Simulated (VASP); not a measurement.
# As2CN: energy above the fitted minimum against volume, fitted and tested on a withheld row

System: As2CN, 2 As, 1 N and 1 C in the cell, space group Cm. It takes the structure of a Materials Project entry for GeAs3 (space group 160 there), with some of its atoms replaced by other elements, volume scaled by an estimate. From the study “As2CN with TPSS + D4: from relaxation to properties”.

Method: TPSS with D4; plane waves and PAW (As, N, C); invented cell; Birch-Murnaghan fit, TPSS with D4; plane waves and PAW; invented cell (VASP 6.6.1). Spin-orbit coupling is left out; it would split some degenerate bands. The k-sampling is coarse for a metal, so the Fermi level, pressures and the shape of the cell carry errors. With an odd electron count and no spin the cell is a metal by construction. All values are for a static lattice at zero temperature.

The table, with one value held back:

```
volume (Å³/atom)  energy above the fitted minimum (eV/atom)
           12.29                                    0.02351
          12.552                                    0.01015
          12.813                                    0.00251
          13.075                                    0.00000
          13.336                                    0.00208
          13.598                                    0.00828
          13.859                                          ?
```

What energy above the fitted minimum should the row at volume = 13.859 Å³/atom hold? Fit a suitable law to the other rows.

**Law.** Energy against volume follows the Birch–Murnaghan form, which is a polynomial in the Eulerian strain: third order, a cubic in t = (V/13.075)^(−2/3) − 1. In symbols, E = c0 + c1 t + c2 t² + c3 t³, with energy above the fitted minimum in eV/atom.

**Fit.** Least squares on 6 rows gives c0 = 5.4265e-7, c1 = 0.0098382, c2 = 12.8879 and c3 = 2.81107.

| volume (Å³/atom) | t | computed | fit | computed − fit |
| --- | --- | --- | --- | --- |
| 12.29 | 0.042141 | 0.02351 | 0.023513 | -0.000003 |
| 12.552 | 0.027588 | 0.01015 | 0.010140 | 0.000010 |
| 12.813 | 0.013586 | 0.00251 | 0.002520 | -0.000010 |
| 13.075 | 0 | 0.00000 | 0.000001 | -0.000001 |
| 13.336 | -0.01309 | 0.00208 | 0.002074 | 0.000006 |
| 13.598 | -0.025808 | 0.00828 | 0.008283 | -0.000003 |

The slope vanishes at t = -3.82e-4, so the minimum lies at V = 13.075 × (1 + t)^(−3/2) = 13.08 Å³/atom. There B = V d²E/dV² = (4/9)(1 + t)² (d²E/dt²) / V = 140 GPa.

**Prediction.** At volume = 13.859 Å³/atom, t = -0.038078, so the law predicts 0.018157 eV/atom. The computed value is 0.01817 eV/atom, 0.000013 above the prediction. The row lies beyond the fitted rows, so this is an extrapolation. The miss is 2 times the rms residual of the fit, 0.000006.

Wall times in the study that this comes from, which may hold more runs than are used here (VASP, TPSS+D4, As2CN, 4 atoms, cutoff 520 eV), all on 2 MPI ranks of Intel Xeon 6975P-C (Granite Rapids), shared host:

| run | k-mesh | runs | wall time |
| --- | --- | --- | --- |
| cell relaxation | 7×7×3 | 1 | 4.3 min |
| SCF | 7×7×3 | 9 | 33 to 42 s each |
| SCF and bands | 7×7×3 | 1 | 93 s |
| SCF and DOS | 11×11×5 | 1 | 2.4 min |
| SCF and optical response | 11×11×5 | 1 | 4.1 min |

[Lines on the potential files, build, host, timing and source positions are cut from VASP's logs without a mark.]

[Logs are printed without paths, hosts, clocks, repeated set-up lines and the standing remarks that a program may print on its own settings, such as how far it seeks lower states.]

[Hosts, paths, dates, database ids (printed as entryN), source tags and the programs' standing remarks are cut or masked in the printed files.]

[A measured line is paired with the nearest computed mode of its activity, which favours agreement.]

[In band tables of VASP the shares of atoms and orbitals are scaled to a sum of 1 inside the atoms' spheres.]
